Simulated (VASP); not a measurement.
# ScCo (Pm-3m) in VASP: settings compared

Aim: see how the results for ScCo move with the level of theory and the settings. Levels: BLYP, PBEsol, LDA. Tasks: single point.

All numbers are computed with VASP 6.6.1; they aren't measurements. Logs are shortened: lines on timing, memory, paths and dates and some standing lists are left out, and cuts for length are marked.

### Step 1. The cell of the first run

The structure is cubic, space group Pm-3m (No. 221). Conventional cell: a = 3.145 Å, b = 3.145 Å, c = 3.145 Å, α = 90.00°, β = 90.00°, γ = 90.00°. Sc (site symmetry m-3m) has 8 Co at 2.72 Å and 6 Sc at 3.15 Å within 3.6 Å. Co (site symmetry m-3m) has 8 Sc at 2.72 Å and 6 Co at 3.15 Å within 3.6 Å.

### Step 2. Single point, BLYP, collinear spin, ferromagnetic start

File INCAR:

```
PREC = Accurate
ENCUT = 520
EDIFF = 1E-6
ISMEAR = 0
SIGMA = 0.05
LREAL = F
LASPH = T
NELM = 150
ALGO = Normal
ISIF = 2
LWAVE = F
LCHARG = F
ISPIN = 2
MAGMOM = 0 2.5
LORBIT = 11
LMAXMIX = 4
GGA = B5
ALDAX = 1.0
AGGAX = 1.0
AGGAC = 1.0
ALDAC = 0.0
NBANDS = 21
```

File KPOINTS:

```
regular mesh
0
Gamma
  11 11 11
```

File POSCAR:

```
ScCo
1.0
    3.1450000000      0.0000000000      0.0000000000
    0.0000000000      3.1450000000      0.0000000000
    0.0000000000      0.0000000000      3.1450000000
Sc Co
1 1
Direct
    0.5000000000      0.5000000000      0.5000000000
    0.0000000000      0.0000000000      0.0000000000
```

Potentials or basis: VASP PAW PBE potentials, release 64 (Sc_sv, Co).

On the command line:

```bash
> cat potpaw_PBE.64/Sc_sv/POTCAR potpaw_PBE.64/Co/POTCAR > POTCAR
> mpirun -np 1 vasp_std > vasp.out
```

OUTCAR:

```text
PREC = Accurate
   ENCUT = 520
   EDIFF = 1E-6
   ISMEAR = 0
   LREAL = F
   LASPH = T
   NELM = 150
   ISIF = 2
   ISPIN = 2
   LORBIT = 11
   GGA = B5

 ion  position               nearest neighbor table
   1  0.500  0.500  0.500-   2 2.72   2 2.72   2 2.72   2 2.72   2 2.72   2 2.72   2 2.72   2 2.72

   2  0.000  0.000  0.000-   1 2.72   1 2.72   1 2.72   1 2.72   1 2.72   1 2.72   1 2.72   1 2.72

  LATTYP: Found a simple cubic cell.
 ALAT       =     3.1450000000

  Lattice vectors:

 A1 = (   3.1450000000,   0.0000000000,   0.0000000000)
 A2 = (   0.0000000000,   3.1450000000,   0.0000000000)
 A3 = (   0.0000000000,   0.0000000000,   3.1450000000)

Analysis of symmetry for initial positions (statically):
=====================================================================
 Subroutine PRICEL returns:
 Original cell was already a primitive cell.

 Routine SETGRP: Setting up the symmetry group for a
 simple cubic supercell.

 Subroutine GETGRP returns: Found 48 space group operations
 (whereof 48 operations were pure point group operations)
 out of a pool of 48 trial point group operations.

The static configuration has the point symmetry O_h .

Analysis of symmetry for dynamics (positions and initial velocities):
=====================================================================
 Subroutine PRICEL returns:
 Original cell was already a primitive cell.

 Routine SETGRP: Setting up the symmetry group for a
 simple cubic supercell.

 Subroutine GETGRP returns: Found 48 space group operations
 (whereof 48 operations were pure point group operations)
 out of a pool of 48 trial point group operations.

The dynamic configuration has the point symmetry O_h .

Analysis of structural, dynamic, and magnetic symmetry:
=====================================================================
 Subroutine PRICEL returns:
 Original cell was already a primitive cell.

 Routine SETGRP: Setting up the symmetry group for a
 simple cubic supercell.

 Subroutine GETGRP returns: Found 48 space group operations
 (whereof 48 operations were pure point group operations)
 out of a pool of 48 trial point group operations.

The overall configuration has the point symmetry O_h .

 Subroutine INISYM returns: Found 48 space group operations
 (whereof 48 operations are pure point group operations),
 and found     1 'primitive' translations

----------------------------------------------------------------------------------------

                                     Primitive cell

  volume of cell :      31.1073

  direct lattice vectors                    reciprocal lattice vectors
     3.145000000  0.000000000  0.000000000     0.317965024  0.000000000  0.000000000
     0.000000000  3.145000000  0.000000000     0.000000000  0.317965024  0.000000000
     0.000000000  0.000000000  3.145000000     0.000000000  0.000000000  0.317965024

  length of vectors
     3.145000000  3.145000000  3.145000000     0.317965024  0.317965024  0.317965024

  position of ions in fractional coordinates (direct lattice)
     0.500000000  0.500000000  0.500000000
     0.000000000  0.000000000  0.000000000

  ion indices of the primitive-cell ions
   primitive index   ion index
                 1           1
                 2           2

----------------------------------------------------------------------------------------

 KPOINTS: regular mesh

Automatic generation of k-mesh.
 Grid dimensions read from file:
 generate k-points for:   11   11   11

 Generating k-lattice:

  Cartesian coordinates                     Fractional coordinates (reciprocal lattice)
     0.028905911  0.000000000  0.000000000     0.090909091  0.000000000  0.000000000
     0.000000000  0.028905911  0.000000000     0.000000000  0.090909091  0.000000000
     0.000000000  0.000000000  0.028905911     0.000000000  0.000000000  0.090909091

  Length of vectors
     0.028905911  0.028905911  0.028905911

  Shift w.r.t. Gamma in fractional coordinates (k-lattice)
     0.000000000  0.000000000  0.000000000

 Subroutine IBZKPT returns following result:
 ===========================================

 Found     56 irreducible k-points:

 Following reciprocal coordinates:
            Coordinates               Weight
  0.000000  0.000000  0.000000      1.000000
  0.090909  0.000000  0.000000      6.000000
  0.181818  0.000000  0.000000      6.000000
  0.272727  0.000000  0.000000      6.000000
  0.363636  0.000000  0.000000      6.000000
  0.454545  0.000000  0.000000      6.000000
[... 16 lines left out ...]
  0.181818  0.090909  0.090909     24.000000
  0.272727  0.090909  0.090909     24.000000
 [... further k-points ...]
   k-points           NKPTS =     56   k-points in BZ     NKDIM =     56   number of bands    NBANDS=     21
   number of dos      NEDOS =    301   number of ions     NIONS =      2
   total plane-waves  NPLWV =  13824
   dimension x,y,z NGX =    24 NGY =   24 NGZ =   24
   dimension x,y,z NGXF=    48 NGYF=   48 NGZF=   48
   ions per type =               1   1
   NGX,Y,Z   is equivalent  to a cutoff of  12.69, 12.69, 12.69 a.u.
   NGXF,Y,Z  is equivalent  to a cutoff of  25.37, 25.37, 25.37 a.u.
 SYSTEM =  unknown system
   PREC   = accura    normal or accurate (medium, high low for compatibility)
   ISTART =      0    job   : 0-new  1-cont  2-samecut
   ICHARG =      2    charge: 1-file 2-atom 10-const
   ISPIN  =      2    spin polarized calculation?
   LNONCOLLINEAR =      F non collinear calculations
   LSORBIT =      F    spin-orbit coupling
   LASPH  =      T    aspherical Exc in radial PAW
   ENCUT  =  520.0 eV  38.22 Ry    6.18 a.u.   5.85  5.85  5.85*2*pi/ulx,y,z
   NELM   =    150;   NELMIN=  2; NELMDL= -5     # of ELM steps
   EDIFF  = 0.1E-05   stopping-criterion for ELM
   LREAL  =      F    real-space projection
   EDIFFG = 0.1E-04   stopping-criterion for IOM
   NSW    =      0    number of steps for IOM
   IBRION =     -1    ionic relax: 0-MD 1-quasi-New 2-CG
   NFREE  =      0    steps in history (QN), initial steepest desc. (CG)
   ISIF   =      2    stress and relaxation
   ISYM   =      2    0-nonsym 1-usesym 2-fastsym
   POTIM  = 0.5000    time-step for ionic-motion
   TEBEG  =    0.0;   TEEND  =   0.0 temperature during run
   PSTRESS=    0.0 pullay stress
   NELECT =      20.0000    total number of electrons
   NUPDOWN=      -1.0000    fix difference up-down
   EMIN   =  10.00;   EMAX   =-10.00  energy-range for DOS
   EFERMI =   0.00;   METHOD = LEGACY
   ISMEAR =     0;   SIGMA  =   0.05  broadening in eV -4-tet -1-fermi 0-gaus
   EFERMI_NEDOS =   21; number of points for ismear=-14 and -15
   IALGO  =     38    algorithm
   IMIX   =      4    mixing-type and parameters
     AMIX     =   0.40;   BMIX     =  1.00
     AMIX_MAG =   1.60;   BMIX_MAG =  1.00
  volume/ion in A,a.u.               =      15.55       104.96
  Fermi-wavevector in a.u.,A,eV,Ry     =   1.412963  2.670113 27.163555  1.996465
  Thomas-Fermi vector in A             =   2.534658
   LORBIT       =     11    0 simple, 1 ext, 2 COOP (PROOUT), +10 PAW based schemes
   GGA     = B5    functional components
   LHFCALC =     F    Hartree Fock is set to
   AEXX    =    0.0000 exact exchange contribution
   IVDW    =     0    specifies the selected vdW correction
   LEPSILON=     F    determine dielectric tensor
   LRPA    =     F    only Hartree local field effects (RPA)
 spin polarized calculation
 Gauss-broadening in eV      SIGMA  =   0.05
  energy-cutoff  :      520.00
  volume of cell :       31.11
 maximum number of plane-waves:       855
 NGX is ok and might be reduce to    24
   NGX = 11   NGY = 11   NGZ = 11

 number of electron      19.9999992 magnetization       0.0001379

 number of electron      19.9999992 magnetization      -0.0001536

 Free energy of the ion-electron system (eV)
  ---------------------------------------------------
  ext. energy  EPLUGINS =         0.00000000
  ---------------------------------------------------
  free energy    TOTEN  =       -12.30670347 eV

  energy without entropy =      -12.30630774  energy(sigma->0) =      -12.30650561

 E-fermi :   6.9825     XC(G=0): -11.1296

 val. band max:        6.9420325985   @ k =   0.4545   0.4545   0.3636
 cond. band min:       7.0988838809   @ k =   0.4545   0.4545   0.0909
 fundamental gap:      0.1568512825
 Fermi energy:         6.9825241934

 spin component 1

 k-point     1 :       0.0000    0.0000    0.0000
  band No.  band energies     occupation
      1     -41.9222      1.00000
      2     -20.5564      1.00000
      3     -20.5564      1.00000
      4     -20.5564      1.00000
      5       0.5755      1.00000
      6       4.3524      1.00000
[... 13 lines left out ...]
     20      22.1075      0.00000
     21      24.2389      0.00000
[... 529 lines left out ...]
 k-point    24 :       0.2727    0.0909    0.0909
  band No.  band energies     occupation
      1     -41.8974      1.00000
      2     -20.7401      1.00000
      3     -20.5660      1.00000
      4     -20.5637      1.00000
      5       2.0970      1.00000
      6       4.8576      1.00000
[... 13 lines left out ...]
     20      23.7377      0.00000
     21      24.4874      0.00000

 [... further k-points ...]

 spin component 2

 k-point     1 :       0.0000    0.0000    0.0000
  band No.  band energies     occupation
      1     -41.9221      1.00000
      2     -20.5563      1.00000
      3     -20.5563      1.00000
      4     -20.5563      1.00000
      5       0.5756      1.00000
      6       4.3520      1.00000
[... 13 lines left out ...]
     20      22.1075      0.00000
     21      24.2389      0.00000
[... 529 lines left out ...]
 k-point    24 :       0.2727    0.0909    0.0909
  band No.  band energies     occupation
      1     -41.8973      1.00000
      2     -20.7399      1.00000
      3     -20.5658      1.00000
      4     -20.5636      1.00000
      5       2.0971      1.00000
      6       4.8572      1.00000
[... 13 lines left out ...]
     20      23.7377      0.00000
     21      24.4875      0.00000

 [... further k-points ...]
[... 5 lines left out ...]
  --------------------------------------------------------------------------------------
  -------------------------------------------------------------------------------------
  Total        0.1546262      0.1546262      0.1546262      0.0000000     -0.0000000      0.0000000
  in kB        7.9640063      7.9640063      7.9640063      0.0000000     -0.0000000      0.0000000
  external PRESSURE =       7.9640063 kB  Pullay stress =       0.0000000 kB

 VOLUME and BASIS-vectors are now :
 -----------------------------------------------------------------------------
  energy-cutoff  :      520.00
  volume of cell :       31.11
      direct lattice vectors                 reciprocal lattice vectors
     3.145000000  0.000000000  0.000000000     0.317965024  0.000000000  0.000000000
     0.000000000  3.145000000  0.000000000     0.000000000  0.317965024  0.000000000
     0.000000000  0.000000000  3.145000000     0.000000000  0.000000000  0.317965024

 POSITION                                       TOTAL-FORCE (eV/Angst)
 -----------------------------------------------------------------------------------
      1.57250      1.57250      1.57250         0.000000      0.000000      0.000000
      0.00000      0.00000      0.00000         0.000000      0.000000      0.000000
 -----------------------------------------------------------------------------------
    total drift:                                0.000000      0.000000     -0.000000

  FREE ENERGIE OF THE ION-ELECTRON SYSTEM (eV)
  ---------------------------------------------------
  free  energy   TOTEN  =       -12.3067034743 eV

  energy  without entropy=      -12.3063077381  energy(sigma->0) =      -12.30650561

 total charge

# of ion       s       p       d       tot
------------------------------------------
    1        2.279   6.178   1.134   9.590
    2        0.491   0.315   7.414   8.221
--------------------------------------------------
tot          2.770   6.493   8.548  17.811

 magnetization (x)

# of ion       s       p       d       tot
------------------------------------------
    1        0.000   0.000   0.000   0.000
    2       -0.000   0.000  -0.000  -0.000
--------------------------------------------------
tot          0.000   0.000  -0.000  -0.000
```

It took 84 s on 1 thread of AMD EPYC 7R13 (Zen 3), shared host; peak memory 0.15 GiB.

Results:

```
Free energy                                           : -12.3067 eV
Pressure                                              : 0.8 GPa
Band gap on the k mesh                                : zero (filled and empty bands overlap)
Net moment                                            : 0.00 μB per cell
Valence electrons inside the program's atomic spheres : Sc 9.59; Co 8.22
```

Caveat: the moments typed at the start vanished in this run; the PAW data sets were made with another functional, which shifts forces and pressure a little.

[end of part 1 of 2]

The gap in the log of VASP goes by the Fermi energy; the results here count the filled bands.